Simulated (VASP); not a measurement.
# TaTlP2O8 (P1) in VASP: notebook

The runs below take TaTlP2O8 through single point, with PBEsol.

Everything below comes from runs of VASP 6.6.1. Logs are shortened: lines on timing, memory, paths and dates and some standing lists are left out, and cuts for length are marked.

## 1. The cell of the first run

The typed cell holds 24 atoms: a = 5.354 Å, b = 9.274 Å, c = 8.373 Å, α = 90.00°, β = 90.00°, γ = 90.00°.

## 2. Single point, PBEsol (a frame of molecular dynamics)

INCAR reads:

```
PREC = Accurate ; ENCUT = 520
EDIFF = 1E-6 ; ISMEAR = -1
SIGMA = 0.05 ; LREAL = Auto
LASPH = True ; NELM = 60
ALGO = Normal ; ISIF = 2
LWAVE = False ; LCHARG = False
GGA = PS ; NBANDS = 100
```

KPOINTS reads:

```
regular mesh
0
Gamma
  2 1 1
```

POSCAR reads:

```
TaTlP2O8
1.0
   -2.6771800000     -4.6370110000      0.0000000000
    8.0315390000     -4.6370110000      0.0000000000
    0.0000000000      0.0000000000      8.3733890000
Ta Tl P O
2 2 4 16
Direct
    0.5319126162      0.4833103367     -0.0291757615
    0.0373072883     -0.0014221028     -0.0306208155
    0.4572130027      0.5530498584      0.4807133647
   -0.0169661541      0.0213008430      0.4596585684
    0.0304330715      0.3273189373      0.1793658458
    0.0434433090      0.6456428286      0.7781317696
    0.5276372862      0.8210979228      0.1486494895
    0.5677046588      0.1683298255      0.7646724642
    0.8259213930      0.5697837282      0.8835490624
    1.0080543601      0.8062393735      0.8652649483
    0.2896621792      0.5515478158      0.8044771358
    0.9830937450      0.1691355682      0.1168941273
    0.7252024089      0.4022264456      0.1492107915
    0.2318157247      0.4100848445      0.0896769516
    0.0978197642      0.3139972447      0.3631982224
   -0.0228960542      0.6340009233      0.6126193349
    0.2871098566      0.0976207382      0.8368535130
    0.5900153601      0.3233100557      0.8629241995
    0.7927113168      0.0834996734      0.8199308548
    0.4635365927      0.6939978621      0.0578857617
    0.2954752882      0.9329022161      0.1245971016
    0.7548605940      0.9183293121      0.0778776670
    0.6162394754      0.7746565134      0.3028045156
    0.5712140015      0.2062049005      0.5919108738
```

Potentials or basis: VASP PAW PBE potentials, release 64 (Ta_pv, Tl_d, P, O).

Command:

```console
cat potpaw_PBE.64/Ta_pv/POTCAR potpaw_PBE.64/Tl_d/POTCAR potpaw_PBE.64/P/POTCAR potpaw_PBE.64/O/POTCAR > POTCAR
mpirun -np 1 vasp_std > vasp.out
```

OUTCAR:

```text
PREC = Accurate
   ENCUT = 520
   EDIFF = 1E-6
   ISMEAR = -1
   LREAL = Auto
   LASPH = True
   NELM = 60
   ISIF = 2
   GGA = PS

 ion  position               nearest neighbor table
   1  0.532  0.483  0.971-  18 1.76   9 1.91  13 1.97  11 2.01  14 2.01  20 2.12
   2  0.037  0.999  0.969-  22 1.91  17 1.97  19 1.98  10 1.99  21 1.99  12 2.03
   3  0.457  0.553  0.481-  23 2.68  11 2.86  16 2.90   6 3.44
   4  0.983  0.021  0.460-  15 2.90  24 3.00
   5  0.030  0.327  0.179-  14 1.52  12 1.58  15 1.59  13 1.79
   6  0.043  0.646  0.778-  16 1.43  11 1.60   9 1.62  10 1.67   3 3.44
   7  0.528  0.821  0.149-  23 1.44  20 1.44  22 1.63  21 1.63
   8  0.568  0.168  0.765-  24 1.49  19 1.51  18 1.66  17 1.75
   9  0.826  0.570  0.884-   6 1.62   1 1.91
  10  0.008  0.806  0.865-   6 1.67   2 1.99
  11  0.290  0.552  0.804-   6 1.60   1 2.01   3 2.86
  12  0.983  0.169  0.117-   5 1.58   2 2.03
  13  0.725  0.402  0.149-   5 1.79   1 1.97
  14  0.232  0.410  0.090-   5 1.52   1 2.01
  15  0.098  0.314  0.363-   5 1.59   4 2.90
  16  0.977  0.634  0.613-   6 1.43   3 2.90
  17  0.287  0.098  0.837-   8 1.75   2 1.97
  18  0.590  0.323  0.863-   8 1.66   1 1.76
  19  0.793  0.083  0.820-   8 1.51   2 1.98
  20  0.464  0.694  0.058-   7 1.44   1 2.12
  21  0.295  0.933  0.125-   7 1.63   2 1.99
  22  0.755  0.918  0.078-   7 1.63   2 1.91
  23  0.616  0.775  0.303-   7 1.44   3 2.68
  24  0.571  0.206  0.592-   8 1.49   4 3.00

  LATTYP: Found a simple orthorhombic cell.
 ALAT       =     5.3543593236
 B/A-ratio  =     1.5638451762
 C/A-ratio  =     1.7320507917

  Lattice vectors:

 A1 = (   2.6771800000,   4.6370110000,   0.0000000000)
 A2 = (   0.0000000000,   0.0000000000,   8.3733890000)
 A3 = (   8.0315390000,  -4.6370110000,   0.0000000000)

Analysis of symmetry for initial positions (statically):
=====================================================================
 Subroutine PRICEL returns:
 Original cell was already a primitive cell.

 Routine SETGRP: Setting up the symmetry group for a
 simple orthorhombic supercell.

 Subroutine GETGRP returns: Found  1 space group operations
 (whereof  1 operations were pure point group operations)
 out of a pool of  8 trial point group operations.

The static configuration has the point symmetry C_1 .

Analysis of symmetry for dynamics (positions and initial velocities):
[... 142 lines left out ...]
   PSTRESS=    0.0 pullay stress
   NELECT =     164.0000    total number of electrons
   NUPDOWN=      -1.0000    fix difference up-down
   EMIN   =  10.00;   EMAX   =-10.00  energy-range for DOS
   EFERMI =   0.00;   METHOD = LEGACY
   ISMEAR =    -1;   SIGMA  =   0.05  broadening in eV -4-tet -1-fermi 0-gaus
   EFERMI_NEDOS =   21; number of points for ismear=-14 and -15
   IALGO  =     38    algorithm
   IMIX   =      4    mixing-type and parameters
     AMIX     =   0.40;   BMIX     =  1.00
     AMIX_MAG =   1.60;   BMIX_MAG =  1.00
  volume/ion in A,a.u.               =      17.32       116.91
  Fermi-wavevector in a.u.,A,eV,Ry     =   1.200597  2.268799 19.611879  1.441432
  Thomas-Fermi vector in A             =   2.336428
   LORBIT       =      0    0 simple, 1 ext, 2 COOP (PROOUT), +10 PAW based schemes
   GGA     = PS    functional components
   LHFCALC =     F    Hartree Fock is set to
   AEXX    =    0.0000 exact exchange contribution
   IVDW    =     0    specifies the selected vdW correction
   LEPSILON=     F    determine dielectric tensor
   LRPA    =     F    only Hartree local field effects (RPA)
 non-spin polarized calculation
  energy-cutoff  :      520.00
  volume of cell :      415.79
 maximum number of plane-waves:     11232
 NGX is ok and might be reduce to    40
   NGX = 19   NGY = 35   NGZ = 31

 number of electron     164.0000009 magnetization

 Free energy of the ion-electron system (eV)
  ---------------------------------------------------
  ext. energy  EPLUGINS =         0.00000000
  ---------------------------------------------------
  free energy    TOTEN  =      -188.01235622 eV

  energy without entropy =     -188.01235622  energy(sigma->0) =     -188.01235622

 E-fermi :   1.5461     XC(G=0):  -8.5307

 val. band max:        0.2664628171   @ k =   0.0000   0.0000   0.0000
 cond. band min:       3.0317224911   @ k =   0.0000   0.0000   0.0000
 fundamental gap:      2.7652596740
 Fermi energy:         1.5460687975

 k-point     1 :       0.0000    0.0000    0.0000
  band No.  band energies     occupation
      1     -35.0327      2.00000
      2     -34.9607      2.00000
      3     -34.9307      2.00000
      4     -34.9053      2.00000
      5     -34.6499      2.00000
      6     -34.5334      2.00000
[... 86 lines left out ...]
     93       5.7598      0.00000
     94       6.0395      0.00000

 k-point     2 :       0.5000    0.0000    0.0000
  band No.  band energies     occupation
      1     -35.0324      2.00000
      2     -34.9617      2.00000
      3     -34.9306      2.00000
      4     -34.9054      2.00000
      5     -34.6503      2.00000
      6     -34.5338      2.00000
[... 86 lines left out ...]
     93       5.6935      0.00000
     94       6.0036      0.00000
 [bands above 94 left out]

------------------------ aborting loop because EDIFF is reached ----------------------------------------

  FORCE on cell =-STRESS in cart. coord.  units (eV):
  Direction    XX          YY          ZZ          XY          YZ          ZX
  --------------------------------------------------------------------------------------
  -------------------------------------------------------------------------------------
  Total      -12.2587050    -17.2267535      9.1806740     -4.5737476     -5.6485313      2.2631074
  in kB      -47.2365597    -66.3799781     35.3759599    -17.6240557    -21.7655280      8.7204488
  external PRESSURE =     -26.0801927 kB  Pullay stress =       0.0000000 kB

 VOLUME and BASIS-vectors are now :
 -----------------------------------------------------------------------------
  energy-cutoff  :      520.00
  volume of cell :      415.79
      direct lattice vectors                 reciprocal lattice vectors
    -2.677180000 -4.637011000  0.000000000    -0.093381851 -0.161742117  0.000000000
     8.031539000 -4.637011000  0.000000000     0.093381851 -0.053914046  0.000000000
     0.000000000  0.000000000  8.373389000     0.000000000  0.000000000  0.119425958

 POSITION                                       TOTAL-FORCE (eV/Angst)
 -----------------------------------------------------------------------------------
      2.45770     -4.70760      8.12909         2.966167     -2.440792      3.267013
      7.92024     -4.80341      8.11699        -1.010203      0.127690      1.599268
      3.21780     -4.68460      4.02520        -0.439634      0.088489     -0.292943
     -2.46068     -4.65711      3.84890         0.480968     -0.199988     -0.243339
      2.54740     -1.65890      1.50190         0.711824      2.581543      4.227253
      5.06920     -3.19530      6.51560         0.727243      0.990803      4.666175
[... 16 lines left out ...]
      4.57190     -6.44960      2.53550        -0.005657     -0.477517      4.169852
      0.12690     -3.60490      4.95630        -0.572193      0.834510      0.358784
 -----------------------------------------------------------------------------------
    total drift:                                0.009901     -0.004638     -0.002710

  FREE ENERGIE OF THE ION-ELECTRON SYSTEM (eV)
  ---------------------------------------------------
  free  energy   TOTEN  =      -188.0123562215 eV

  energy  without entropy=     -188.0123562215  energy(sigma->0) =     -188.01235622
```

OSZICAR:

```text
N       E                     dE             d eps       ncg     rms          rms(c)
DAV:   1     0.131081366829E+04    0.13108E+04   -0.86672E+04   400   0.154E+03
DAV:   2    -0.102776163333E+03   -0.14136E+04   -0.13743E+04   496   0.385E+02
DAV:   3    -0.215676785553E+03   -0.11290E+03   -0.11215E+03   448   0.112E+02
DAV:   4    -0.217936814133E+03   -0.22600E+01   -0.22476E+01   488   0.163E+01
DAV:   5    -0.217996237695E+03   -0.59424E-01   -0.59333E-01   464   0.246E+00    0.654E+01
DAV:   6    -0.188387175693E+03    0.29609E+02   -0.12685E+02   464   0.408E+01    0.305E+01
DAV:   7    -0.188235649067E+03    0.15153E+00   -0.91898E+00   456   0.110E+01    0.125E+01
DAV:   8    -0.188016165283E+03    0.21948E+00   -0.87006E-01   480   0.373E+00    0.374E+00
DAV:   9    -0.188001219012E+03    0.14946E-01   -0.16497E-01   496   0.172E+00    0.142E+00
DAV:  10    -0.188007926828E+03   -0.67078E-02   -0.34798E-02   472   0.728E-01    0.562E-01
DAV:  11    -0.188009993834E+03   -0.20670E-02   -0.85198E-03   480   0.417E-01    0.256E-01
DAV:  12    -0.188011592353E+03   -0.15985E-02   -0.24435E-03   432   0.182E-01    0.854E-02
DAV:  13    -0.188012133837E+03   -0.54148E-03   -0.59305E-04   488   0.955E-02    0.376E-02
DAV:  14    -0.188012307423E+03   -0.17359E-03   -0.13617E-04   432   0.497E-02    0.318E-02
DAV:  15    -0.188012347231E+03   -0.39809E-04   -0.65793E-05   488   0.310E-02    0.140E-02
DAV:  16    -0.188012354258E+03   -0.70266E-05   -0.12130E-05   448   0.154E-02    0.567E-03
DAV:  17    -0.188012355721E+03   -0.14633E-05   -0.33575E-06   376   0.766E-03    0.370E-03
DAV:  18    -0.188012356222E+03   -0.50012E-06   -0.92740E-07   256   0.466E-03
   1 F= -.18801236E+03 E0= -.18801236E+03  d E =-.141451E-10
```

It took 2 min on 1 thread of Intel Xeon Platinum 8488C (Sapphire Rapids), shared host; peak memory 0.44 GiB.

What came out:

| Item | Value |
| --- | --- |
| Free energy | -188.0124 eV |
| Pressure | -2.6 GPa |
| Largest force | 6.286 eV/Å |
| Band gap on the k mesh | 2.77 eV |

Forces on the atoms (eV/Å):
```
Ta   2.966 -2.441  3.267
Ta  -1.010  0.128  1.599
Tl  -0.440  0.088 -0.293
Tl   0.481 -0.200 -0.243
P    0.712  2.582  4.227
P    0.727  0.991  4.666
P    4.056 -3.074 -0.901
P    2.866  1.653  0.539
O   -0.358 -0.934 -0.579
O   -2.311 -1.250 -1.874
O    1.803  0.131  0.195
O    0.048 -0.565 -0.954
O   -1.980 -2.563  0.522
O    0.443  0.089 -0.749
O    1.005  0.717 -3.337
O    0.995  0.073 -3.369
O   -0.818 -3.334 -1.197
O   -4.651  2.952 -3.029
O   -0.242  0.446 -0.280
O   -3.005  3.054 -3.397
O   -0.937 -0.024  0.179
O    0.228  1.124  0.477
O   -0.006 -0.478  4.170
O   -0.572  0.835  0.359
```

Stress tensor (GPa, compression positive):
```
-4.72 -1.76  0.87
-1.76 -6.64 -2.18
 0.87 -2.18  3.54
```

Caveat: the k points lie up to 0.75 Å⁻¹ apart, far too coarse for converged energies, pressures or gaps; the cell differs from its parent crystal (a frame of molecular dynamics); the PAW data sets were made with another functional, which shifts forces and pressure a little; spin-orbit coupling is left out, which moves the levels of the heavy elements. A k mesh can miss the band edges.

(Part 1 of 2 ends here.)
